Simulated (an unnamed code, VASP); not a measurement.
# Cross-check of SiO2 between VASP and the unnamed code, part 2 of 2

Aim: how closely do two programs agree when they are given the same cell, functional and k mesh? The cell is taken from a series of runs on this material, whose earlier steps may have relaxed, scaled, displaced or heated it; both programs get it as it stands.

VASP 6.6.1 and the unnamed code.

So far: Set-up; VASP: relaxation of cell and atoms, PBEsol.

## (3) the unnamed code: relaxation of cell and atoms, PBEsol

Level of this step: the unnamed code beside VASP: Kohn-Sham DFT, plane waves, PBEsol (unnamed code).

The unnamed code runs on its PAW soft_1 files.

The same cell, functional and mesh now go to the unnamed code.

File input.yaml:

```yaml
crystal:
  lattice:
    - [4.9515711036, 0.0, 0.0]
    - [-2.4757855518, 4.2881863644, 0.0]
    - [0.0, 0.0, 5.4455816894]
  atoms:
    - { symbol: Si, position: [0.0, 0.4708000027, 0.3333333333] }
    - { symbol: Si, position: [0.5291999973, 0.5291999973, 0.0] }
    - { symbol: Si, position: [0.4708000027, 0.0, 0.6666666667] }
    - { symbol: O, position: [0.1464097972, 0.7337537104, 0.5472743358] }
    - { symbol: O, position: [0.5873439132, 0.8535902028, 0.8806076692] }
    - { symbol: O, position: [0.2662462896, 0.4126560868, 0.2139410025] }
    - { symbol: O, position: [0.4126560868, 0.2662462896, 0.7860589975] }
    - { symbol: O, position: [0.8535902028, 0.5873439132, 0.1193923308] }
    - { symbol: O, position: [0.7337537104, 0.1464097972, 0.4527256642] }
kpoints:
  mp_grid: { grid: [6, 6, 4] }
hamiltonian:
  xc: pbesol
  pseudopotentials: { kind: paw, paw: { folder: soft_1 }, xc_functional: pbe }
scf:
  occupations: { method: fixed }
output:
  forces: true
  stress: true
  eigenvalues: true
basis:
  ecutwfc: 600.0
relax:
  adjacent_minimum: "off"
  f_tol: 0.001
  max_steps: 60
  cell: { stress_tol: 0.01 }
```

The run is started by

```bash
dft run input.yaml --threads 4 --pin off --max-ram 16384MiB --backend cpu --events-out ev --progress --plain --runs-dir out
```

Numbers of over 12 decimals in the logs are rounded to 6 here.

What it wrote:

```text
Engine: dft, aarch64-unknown-linux-gnu
Pseudopotentials: kind: paw
Pseudopotential: Si, paw, valence charge 4, recommended cutoff 420 eV (normal), soft_1/Si.paw
Pseudopotential: O, paw, valence charge 6, recommended cutoff 420 eV (normal), soft_1/O.paw
Functional definition: PBEsol
  exchange = pbesol_x
  correlation = pbesol_c
Crystal: 9 atoms, lattice volume = 115.627 Å³
Basis set: ecut = 600 eV, 3837 PW (Γ), exchange–correlation on 80×80×90 points (8 copies of the dense FFT grid, shifted against one another)
Bands: 33, of which v1, the nominal top of the filled ones, is band 24 counted from 1 (23 counted from 0)
Symmetry: 6 space group operations
Space group: P3221 (ITA 154), of the structure as read, at distance tolerance 4.9e-5 Å
k-points: 24 of 144 (time reversal used)
Non-local potential: Si, projectors of the file, l = 0: 2, l = 1: 2, l = 2: 1
Non-local potential: O, projectors of the file, l = 0: 2, l = 1: 2, l = 2: 1
PAW form: soft (Blöchl's): semilocal exchange-correlation on the pseudo side does not see the compensation charge
PAW frozen core: Si, regenerated for the run's functional, and the local potential with it (the file was generated under x = pbe(κ = 0.804, μ = 0.219515), c = pbe(β = 0.066725))
PAW frozen core: O, regenerated for the run's functional, and the local potential with it (the file was generated under x = pbe(κ = 0.804, μ = 0.219515), c = pbe(β = 0.066725))
PAW one-centre angular grid: Si, 110 points (default); XC on 64 Gauss nodes
PAW one-centre angular grid: O, 110 points (default); XC on 64 Gauss nodes
Initial density: superposition of atomic densities (chi_scale 0.1, normalization cell, long waves kept (reshape's long-wave potential 0.01 eV rms))
Initial wavefunctions: pseudopotential atomic-orbital guess
Functional: x = pbesol(κ = 0.804, μ = 0.123457), c = pbesol(β = 0.046)
SCF iter   1: F=—  HF=-5244.238186 eV  |F-HF|=—  |Δ(HF+E_count)|=         —  Δρ=1.22e-1  dr2=1.55e1  ethr=3.10e-3  ⟨swp⟩=4.9  Hψ=3491  notcnv=0  defer=143
preconditioner: auto → Resta (q_TF=auto, 2.356 Å⁻¹)  ε∞=2.8  [insulator: Δε(μ)=6.994 eV  Ē_g=17.834 eV  n_scr=22 (ndim 8)  ℏωp=23.9 eV  f_vac=0.005  ε∞_Penn≈2.8]
SCF iter   2: F=—  HF=-5239.996833 eV  |F-HF|=—  |Δ(HF+E_count)|=    4.24e0  Δρ=4.27e-2  dr2=8.71e-1  ethr=3.10e-3  ⟨swp⟩=3.0  Hψ=1805  notcnv=0  defer=142
SCF iter   3: F=—  HF=-5239.904168 eV  |F-HF|=—  |Δ(HF+E_count)|=   9.27e-2  Δρ=2.05e-2  dr2=2.74e-1  ethr=1.81e-3  ⟨swp⟩=2.0  Hψ=781  notcnv=0  defer=159
SCF iter   4: F=—  HF=-5239.900520 eV  |F-HF|=—  |Δ(HF+E_count)|=   3.65e-3  Δρ=1.53e-3  dr2=2.31e-3  ethr=5.71e-4  ⟨swp⟩=3.0  Hψ=1333  notcnv=0  defer=163
SCF iter   5: F=—  HF=-5239.905319 eV  |F-HF|=—  |Δ(HF+E_count)|=   4.80e-3  Δρ=2.91e-4  dr2=1.67e-4  ethr=4.81e-6  ⟨swp⟩=3.0  Hψ=1333  notcnv=0  defer=166
SCF iter   6: F=—  HF=-5239.905611 eV  |F-HF|=—  |Δ(HF+E_count)|=   2.92e-4  Δρ=8.54e-5  dr2=1.29e-5  ethr=3.48e-7  ⟨swp⟩=2.0  Hψ=1221  notcnv=0  defer=166
SCF iter   7: F=—  HF=-5239.905634 eV  |F-HF|=—  |Δ(HF+E_count)|=   2.30e-5  Δρ=1.51e-5  dr2=3.00e-7  ethr=2.69e-8  ⟨swp⟩=2.0  Hψ=1409  notcnv=0  defer=161
SCF iter   8: F=-5239.905635 eV  HF=-5239.905635 eV  |F-HF|=1.42e-8  |Δ(HF+E_count)|=   6.95e-7  Δρ=2.68e-6  dr2=8.92e-9  ethr=2.08e-10  ⟨swp⟩=16.1  Hψ=5489  notcnv=0
SCF 1 converged in 8 iterations: F = -5239.905635 eV  dr2 = 8.92e-9
  greatest PAW one-centre occupation: 0.859 electrons in one spin orbital (limit 2), on the O atom at site 8 (counted from 0), in its partial waves of l = 0
relax step   1: F+E_penalty+E_count = -5239.90563495 eV  Δ(F+E_penalty+E_count) = +0.000e0 eV  max|allowed force component| = 3.207e-3 eV/Å  Δτ_max = 0.0000 Å  P = +0.012 GPa  Ω = 115.627 Å³  (8 SCF iters, dr2 threshold 1.00e-7 eV, accepted)
[...]
relax step   5: F+E_penalty+E_count = -5239.90568463 eV  Δ(F+E_penalty+E_count) = -9.645e-6 eV  max|allowed force component| = 9.559e-4 eV/Å  Δτ_max = 0.0012 Å  P = +0.010 GPa  Ω = 115.472 Å³  energy of the carried Pulay correction = +2.124e-5 eV  (7 SCF iters, accepted)
[...]
relax step   6: F+E_penalty+E_count = -5239.90568360 eV  Δ(F+E_penalty+E_count) = +1.022e-6 eV  max|allowed force component| = 4.739e-5 eV/Å  Δτ_max = 0.0001 Å  P = +0.000 GPa  Ω = 115.482 Å³  energy of the carried Pulay correction = +1.990e-5 eV  (4 SCF iters, dr2 threshold 3.05e-10 eV, accepted)
[...]
relax step   7: F+E_penalty+E_count = -5239.90566166 eV  Δ(F+E_penalty+E_count) = +2.194e-5 eV  max|allowed force component| = 4.865e-5 eV/Å  Δτ_max = 0.0000 Å  P = -0.000 GPa  Ω = 115.482 Å³  stress off target by 4.58e-4 GPa  SCF on the basis re-selected at this cell (its energy is not comparable with the rows above)  (6 SCF iters)
basis re-selected at this cell: Δ(F+E_penalty+E_count) = +2.194e-5 eV, ΔP = -0.000 GPa vs the last step (what re-selecting the basis moved, of the pressure what is left beyond the Pulay correction that the steps carried, after the strain that the cell walked since its last selection, with what the two solves' SCF thresholds leave and, on support functions, any second-order correction that the steps lacked; it is no m [...]
SCF converged after 6 iterations
Free energy (F): -5239.905662 eV
Harris-Foulkes:  -5239.905662 eV  (|F-HF|=0.00e0)
Internal energy: -5239.905662 eV  (E = F + TS)
E sigma→0 (E₀):  -5239.905662 eV
Fermi energy:    2.239452 eV
--- Per-component energies (eV) ---
  E_band       = -217.180033
  E_kinetic    = 1160.999075
  E_local      = -2939.745842  (includes V_loc(G=0)·N_el)
  E_nonlocal   = 383.005646
  E_hartree    = 1071.721489
  E_xc         = -594.762227
  E_vxc        = -691.396595  (∫ρ·V_xc dr)
  E_paw        = -2442.083974  (= ΣΔE_a)
  E_vpaw       = -273.486501  (= ΣTr[D̂ρ^β])
  E_aug_tail   = 0.001224  (compensation charges beyond the density's cutoff)
  E_ewald      = -1879.347461
  E_core_change = 0.306410  (= ΣΔE_core)
  E_smearing   = -0.000000  (= −TS)
  E_closure    = -0.000000  (closes the sum)
  Σ components = -5239.905662   (vs F -5239.905662, Δ=0.00e0)
--- Forces (eV/Å), atoms counted from 1 ---
  atom   1  Si    -0.00002072     0.00003588     0.00000000
  atom   2  Si    -0.00002072    -0.00003588     0.00000000
  atom   3  Si     0.00004144     0.00000000    -0.00000000
  atom   4  O     -0.00004865     0.00000237    -0.00003380
  atom   5  O      0.00002638     0.00004095    -0.00003380
  atom   6  O      0.00002227    -0.00004332    -0.00003380
  atom   7  O     -0.00004865    -0.00000237     0.00003380
  atom   8  O      0.00002227     0.00004332     0.00003380
  atom   9  O      0.00002638    -0.00004095     0.00003380
  max |Σ_I F_I| component: 4.22e-17 eV/Å
--- Stress (GPa, compression-positive) ---
        0.000100       0.000000       0.000000
       -0.000000       0.000100       0.000000
        0.000000      -0.000000      -0.000458
  P = ⅓ Tr σ = -0.0001 GPa (-0.001 kbar)
--- Band table (eV; the first three rows and the last of 24) ---
  k-point 0: bands = [... 20 lower, 1.2381, 1.5562, 1.9266, 1.9266, 7.9609, 11.2974, 11.2974, 11.7416, ... 5 higher]
  k-point 1: bands = [... 20 lower, 1.1652, 1.7069, 2.0167, 2.1419, 8.5597, 11.1545, 11.1935, 11.2535, ... 5 higher]
  k-point 2: bands = [... 20 lower, 1.0356, 2.0227, 2.0227, 2.1502, 9.9081, 9.9081, 11.0491, 11.7364, ... 5 higher]
  k-point 23: bands = [... 20 lower, 1.3157, 1.4837, 1.6662, 1.6662, 10.8619, 11.7553, 11.7553, 12.0599, ... 5 higher]
--- Relaxed structure (6 steps of the walk, 6 accepted, 1 SCFs on fresh bases) ---
  F+E_penalty+E_count = -5239.90566166 eV   max|allowed force component| = 4.865e-5 eV/Å   (the final SCF, on the basis selected at the relaxed cell)
  cell:  # Å, volume = 115.4817 Å³
    - [4.949959, 0, -1.7134733806441939e-19]
    - [-2.474979, 4.286790, 0]
    - [-1.8844239679978835e-19, 0, 5.442263]
  atoms:
    - { symbol: Si, position: [-2.7742885785940773e-17, 0.470457, 0.333333] }
    - { symbol: Si, position: [0.529543, 0.529543, 0] }
    - { symbol: Si, position: [0.470457, 0, 0.666667] }
    - { symbol: O, position: [0.145797, 0.733232, 0.547682] }
    - { symbol: O, position: [0.587435, 0.854203, 0.881016] }
    - { symbol: O, position: [0.266768, 0.412565, 0.214349] }
    - { symbol: O, position: [0.412565, 0.266768, 0.785651] }
    - { symbol: O, position: [0.854203, 0.587435, 0.118984] }
    - { symbol: O, position: [0.733232, 0.145797, 0.452318] }
```

Run time: 28 s. Hardware: 4 threads of Arm Neoverse V1, shared host; peak memory 0.51 GiB.

In the SCF lines HF is the Harris–Foulkes energy and dr2 the Hartree energy of the density residual, in eV; the loop may stop once dr2 is under the threshold and the program's other checks hold. Hψ counts applications of the Hamiltonian.

## (4) Differences

Known differences besides the potentials themselves: fixed occupations in the unnamed code, narrow Gaussian smearing in VASP; the unnamed code makes its cores anew for this functional, VASP keeps those of its PBE data sets; the unnamed code adds a Pulay correction to the stress that steers its cell, VASP none. Total energies have different zeros and are not compared.

Compared:

| quantity | unnamed code | VASP | difference |
| --- | --- | --- | --- |
| volume (Å³) | 115.48 | 115.80 | -0.27 % |
| edge a after relaxation, in the typed setting (Å) | 4.950 | 4.954 | -0.08 % |
| edge c after relaxation, in the typed setting (Å) | 5.442 | 5.448 | -0.11 % |

## (5) VASP: zone-centre phonons, PBEsol

Second derivatives magnify differences that forces hide, and they need a tight electronic threshold.

File INCAR:

```
SYSTEM = SiO2
PREC = Accurate
ENCUT = 600
EDIFF = 1E-08
NELM = 120
ISMEAR = 0
SIGMA = 0.01
LREAL = .FALSE.
ALGO = Normal
GGA = PS
NBANDS = 33
LORBIT = 11
LWAVE = .FALSE.
LCHARG = .FALSE.
ISIF = 2
IBRION = 8
LEPSILON = .TRUE.
LASPH = .TRUE.
GGA_COMPAT = .FALSE.
EFERMI = MIDGAP
KPAR = 2
```

File POSCAR:

```
SiO2
1.0
    4.9499586527      0.0000000000      0.0000000000
   -2.4749793264      4.2867899410      0.0000000000
    0.0000000000      0.0000000000      5.4422629974
Si O
3 6
Direct
    0.0000000000      0.4704571703      0.3333333333
    0.5295428297      0.5295428297      0.0000000000
    0.4704571703      0.0000000000      0.6666666667
    0.1457972606      0.7332317651      0.5476823893
    0.5874345046      0.8542027394      0.8810157226
    0.2667682349      0.4125654954      0.2143490560
    0.4125654954      0.2667682349      0.7856509440
    0.8542027394      0.5874345046      0.1189842774
    0.7332317651      0.1457972606      0.4523176107
```

File KPOINTS:

```
Automatic mesh
0
Gamma
6 6 4
0 0 0
```

Potentials, in the order of the species: Si and O (PBE family, release 64).

The run is started by

```bash
mpirun -np 2 vasp_std
```

What it wrote:

```text
[banner, memory and clock lines left out]
running    2 mpi-ranks, on    1 nodes
[...]
[... a notice as in an earlier step ...]

 LDA part: xc-table for (Slater+PW92), standard interpolation
 POSCAR, INCAR and KPOINTS ok, starting setup
[...]
entering main loop
       N       E                     dE             d eps       ncg     rms          rms(c)
DAV:   1     0.299485343612E+03    0.29949E+03   -0.27068E+04  1584   0.150E+03
DAV:   2    -0.622537551003E+02   -0.36174E+03   -0.34878E+03  2036   0.322E+02
DAV:   3    -0.824154890298E+02   -0.20162E+02   -0.20059E+02  2008   0.798E+01
DAV:   4    -0.826507644426E+02   -0.23528E+00   -0.23503E+00  2000   0.961E+00
[...]
DAV:  13    -0.740299032286E+02   -0.35742E-05   -0.17408E-05  1952   0.219E-02    0.383E-03
DAV:  14    -0.740299036993E+02   -0.47068E-06   -0.72615E-07  2008   0.488E-03    0.782E-04
DAV:  15    -0.740299036919E+02    0.73260E-08   -0.66328E-08  1976   0.134E-03
   1 F= -.74029904E+02 E0= -.74029904E+02  d E =0.000000E+00
[...]
RMM:  26    -0.374602557477E+00    0.30208E-09   -0.50105E-07 12037   0.659E-04    0.124E-07
 first order change of Fermi-energy  -0.29989E-01
 force on displaced ion       4 direction 2 : -12.883 -32.999 -22.719
 Born effective charge ion    4 direction 2 :  -0.517  -1.999  -0.750
 Linear response progress:
  Degree of freedom:   5/  5
       N       E                     dE             d eps       ncg     rms          rms(c)
RMM:   1    -0.379857565321E+00   -0.37986E+00    0.34981E-01  9752   0.313E+00
RMM:   2    -0.372451672091E+00    0.74059E-02   -0.90536E-03  8437   0.485E-01    0.278E-01
RMM:   3    -0.373185373292E+00   -0.73370E-03   -0.20024E-03  8601   0.205E-01    0.150E-01
RMM:   4    -0.375005805600E+00   -0.18204E-02   -0.15971E-03  8867   0.166E-01    0.428E-02
[...]
RMM:  19    -0.375029881101E+00    0.32856E-09   -0.20494E-07 11334   0.655E-04    0.177E-07
RMM:  20    -0.375029880471E+00    0.63021E-09   -0.25274E-07 11425   0.654E-04    0.181E-07
RMM:  21    -0.375029880105E+00    0.36582E-09   -0.23348E-07 11575   0.654E-04    0.188E-07
 first order change of Fermi-energy  -0.91315E-01
 force on displaced ion       4 direction 3 :  -7.885 -22.717 -24.719
 Born effective charge ion    4 direction 3 :  -0.340  -0.712  -1.712
 Born effective charges drift removed
 Linear response finished
```

Hardware: 2 MPI ranks of Intel Xeon Platinum 8259CL at 2.50GHz (Skylake/Cascade Lake), shared host.

OUTCAR, selected parts (step 5):

```text
  Total        0.1843780      0.1843780      0.2095555     -0.0000000      0.0000000      0.0000000
  in kB        2.5580350      2.5580350      2.9073428     -0.0000000      0.0000000      0.0000000
  external PRESSURE =       2.6744709 kB  Pullay stress =       0.0000000 kB

 POSITION                                       TOTAL-FORCE (eV/Angst)
 -----------------------------------------------------------------------------------
     -1.16437      2.01675      1.81409         0.008146     -0.014109     -0.000000
      1.31061      2.27004      0.00000         0.008146      0.014109     -0.000000
[...]
-1.164372  2.016751  1.814088    -0.073284   -0.041737    0.292028
      1.310608  2.270039  0.000000    -0.052878    0.028805   -0.208444
      2.328744  0.000000  3.628175    -0.001989   -0.024138   -0.083584
     -1.093043  3.143211  2.980632    -0.105498   -0.266471   -0.217728
      0.793642  3.661788  4.794719     0.241390   -0.341652    0.309516
      0.299401  1.768582  1.166544     0.133054   -0.003647   -0.091788
      1.381936  1.143579  4.275719    -0.164682    0.377363    0.307798
      2.774380  2.518208  0.647544    -0.103283    0.027772   -0.084899
      3.268622  0.625002  2.461631     0.168773    0.255740   -0.222899

 MACROSCOPIC STATIC DIELECTRIC TENSOR IONIC CONTRIBUTION
 ------------------------------------------------------
           2.097418    -0.000000     0.000000
          -0.000000     2.097418    -0.000000
           0.000000    -0.000000     2.284217
 ------------------------------------------------------

[... 1 part as in an earlier step ...]

[... 1 further part left out ...]
```

Energies printed during the response cycles are not total energies of the cell.

## (6) the unnamed code: zone-centre phonons, PBEsol

The same cell, functional and mesh now go to the unnamed code.

The cell is taken from a series of runs on this material, whose earlier steps may have relaxed, scaled, displaced or heated it; both programs get it as it stands.

File input.yaml:

```yaml
crystal:
  lattice:
    - [4.9499586527, 0.0, 0.0]
    - [-2.4749793264, 4.286789941, 0.0]
    - [0.0, 0.0, 5.4422629974]
  atoms:
    - { symbol: Si, position: [0.0, 0.4704571703, 0.3333333333] }
    - { symbol: Si, position: [0.5295428297, 0.5295428297, 0.0] }
    - { symbol: Si, position: [0.4704571703, 0.0, 0.6666666667] }
    - { symbol: O, position: [0.1457972606, 0.7332317651, 0.5476823893] }
    - { symbol: O, position: [0.5874345046, 0.8542027394, 0.8810157226] }
    - { symbol: O, position: [0.2667682349, 0.4125654954, 0.214349056] }
    - { symbol: O, position: [0.4125654954, 0.2667682349, 0.785650944] }
    - { symbol: O, position: [0.8542027394, 0.5874345046, 0.1189842774] }
    - { symbol: O, position: [0.7332317651, 0.1457972606, 0.4523176107] }
kpoints:
  mp_grid: { grid: [6, 6, 4] }
hamiltonian:
  xc: pbesol
  pseudopotentials: { kind: paw, paw: { folder: soft_1 }, xc_functional: pbe }
scf:
  occupations: { method: fixed }
output:
  eigenvalues: true
basis:
  ecutwfc: 600.0
phonons:
  method: dfpt
  dielectric: true
  rigid_motions: translations
```

The run is started by

```bash
dft run input.yaml --threads 4 --pin off --max-ram 16384MiB --backend cpu --events-out ev --progress --plain --runs-dir out
```

What it wrote:

```text
[...]
Crystal: 9 atoms, lattice volume = 115.482 Å³
Basis set: ecut = 600 eV, 3837 PW (Γ), exchange–correlation on 80×80×90 points (8 copies of the dense FFT grid, shifted against one another)
Bands: 33, of which v1, the nominal top of the filled ones, is band 24 counted from 1 (23 counted from 0)
Symmetry: 6 space group operations
k-points: 76 of 144 (irreducible under 1 space group operation, time reversal used)
[...]
ω (cm⁻¹)  modes    IR ((D/Å)²/amu)
[...]
optical modes at Γ + LO–TO along q̂ = [0.0000, 1.0000, 0.0000]:
      ω (cm⁻¹)  modes    IR ((D/Å)²/amu)
[...]
optical modes at Γ + LO–TO along q̂ = [0.0000, 0.0000, 1.0000]:
      ω (cm⁻¹)  modes    IR ((D/Å)²/amu)
[...]
1044.57      2            85.2315
       1061.50      1             0.0000
       1136.05      2             1.0629
       1213.85      1            53.7569
[key lines of the parts left out:]
SCF converged after 10 iterations
Free energy (F): -5239.905662 eV
Fermi energy:    2.239452 eV
```

It took 2.5 min on 4 threads of Arm Neoverse V1, shared host; peak memory 2 GiB.

## (7) Differences

Both answers:

| quantity | unnamed code | VASP | difference |
| --- | --- | --- | --- |
| ε∞ xx | 2.49 | 2.47 | +0.48 % |
| ε∞ yy | 2.49 | 2.47 | +0.48 % |
| ε∞ zz | 2.52 | 2.51 | +0.49 % |
| Born charge of Si1 (mean of the diagonal) (e) | 3.38 | 3.35 | +0.03 |
| Born charge of O4 (mean of the diagonal) (e) | -1.69 | -1.67 | -0.02 |
| optical mode 1 to 2 (cm⁻¹) | 120.3 | 120.2 | +0.05 % |
| optical mode 3 (cm⁻¹) | 195.9 | 195.7 | +0.13 % |
| optical mode 4 to 5 (cm⁻¹) | 248.4 | 248.3 | +0.06 % |
| optical mode 6 (cm⁻¹) | 335.3 | 335.8 | -0.15 % |
| optical mode 7 (cm⁻¹) | 340.6 | 342.0 | -0.42 % |
| optical mode 8 to 9 (cm⁻¹) | 370.5 | 371.3 | -0.20 % |
| optical mode 10 to 11 (cm⁻¹) | 420.8 | 422.5 | -0.40 % |
| optical mode 12 (cm⁻¹) | 441.1 | 441.0 | +0.01 % |
| optical mode 13 (cm⁻¹) | 465.1 | 465.7 | -0.12 % |
| optical mode 14 to 15 (cm⁻¹) | 675.0 | 677.0 | -0.29 % |
| optical mode 16 (cm⁻¹) | 756.8 | 760.6 | -0.50 % |
| optical mode 17 to 18 (cm⁻¹) | 776.1 | 777.2 | -0.14 % |
| optical mode 19 to 20 (cm⁻¹) | 1044.6 | 1058.7 | -1.34 % |
| optical mode 21 (cm⁻¹) | 1052.0 | 1066.3 | -1.33 % |
| optical mode 22 (cm⁻¹) | 1061.5 | 1075.6 | -1.31 % |
| optical mode 23 to 24 (cm⁻¹) | 1136.0 | 1142.2 | -0.54 % |

Modes are paired by rising frequency, not by their patterns, so a pair may set unlike modes beside each other; they are those without the splitting of longitudinal modes.

## (8) Outcome

```yaml
difference_in_volume_relaxation_of_cell_and_atoms_pbesol: -0.27 %
r_m_s_difference_of_the_optical_zone_centre_modes_each_program_s_sorted_by_frequency_zone_centre_phonons_pbesol: 6.2 cm⁻¹
difference_in_optical_mode_19_to_20_zone_centre_phonons_pbesol: -1.3 %
```

The difference in volume is -0.27 % (relaxation of cell and atoms, PBEsol), within the 1.2 % picked in this series as the mark of a large difference, as far as the stopping tolerances let one tell. Among the rows given in per cent, the largest difference of the zone-centre phonons, PBEsol pair is in optical mode 19 to 20, -1.3 %. How closely two codes agree says nothing of how well the functional describes the real material.

[Lines on the potential files, build, host, timing and source positions are cut from VASP's logs without a mark.]

[Logs are printed without paths, hosts, clocks, repeated set-up lines and the standing remarks that a program may print on its own settings, such as how far it seeks lower states.]

[Hosts, paths, dates, database ids (printed as entryN), source tags and the programs' standing remarks are cut or masked in the printed files.]

[VASP runs that did not converge can be left out without a line of their own.]
